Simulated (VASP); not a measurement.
Sc3Hg:

```xyz
4
Lattice="4.4647 0.0000 0.0000 0.0000 4.4647 0.0000 0.0000 0.0000 4.4647" Properties=species:S:1:pos:R:3 pbc="T T T"
Sc    0.0000    2.2323    2.2323
Sc    2.2323    0.0000    2.2323
Sc    2.2323    2.2323    0.0000
Hg    0.0000    0.0000    0.0000
```

The cell comes from a database or a generator and needn't be the stable form of this composition.

Base run:

| Property | Result |
| --- | --- |
| Program | VASP 6.6.1 |
| Functional | PBEsol |
| Potentials or basis | VASP PAW PBE potentials, release 64 (Sc_sv, Hg) |
| Cutoff | 520 eV |
| k mesh | 5 × 5 × 5 |
| Occupations | fermi-dirac, width 0.15 eV |
| Spin | no spin polarisation |

Its results: band gap on the k mesh none (metal or under the smearing width); pressure -2.2 GPa.

**Question.** The run is repeated on the same cell with these changes: functional from PBEsol to BLYP; further incar settings from ALGO = Normal; EDIFF = 1e-06; NBANDS = 30 to ALGO = Fast; EDIFF = 1e-07; NBANDS = 30. What comes out?

**Answer.** Band gap on the k mesh none (metal or under the smearing width); pressure 3.0 GPa.

Caveats: the PAW data sets were made with another functional, which shifts forces and pressure a little.

Wall-clock times with 4 atoms in the input: PBEsol single point, 16 s; BLYP single point, 44 s. They ran on one MPI rank of Intel Xeon 6975P-C (Granite Rapids). Launch command: `mpirun -np 1 vasp_std > vasp.out`. The times give a sense of scale, and aren't a controlled comparison. The hosts were shared with other jobs, which can slow a run.
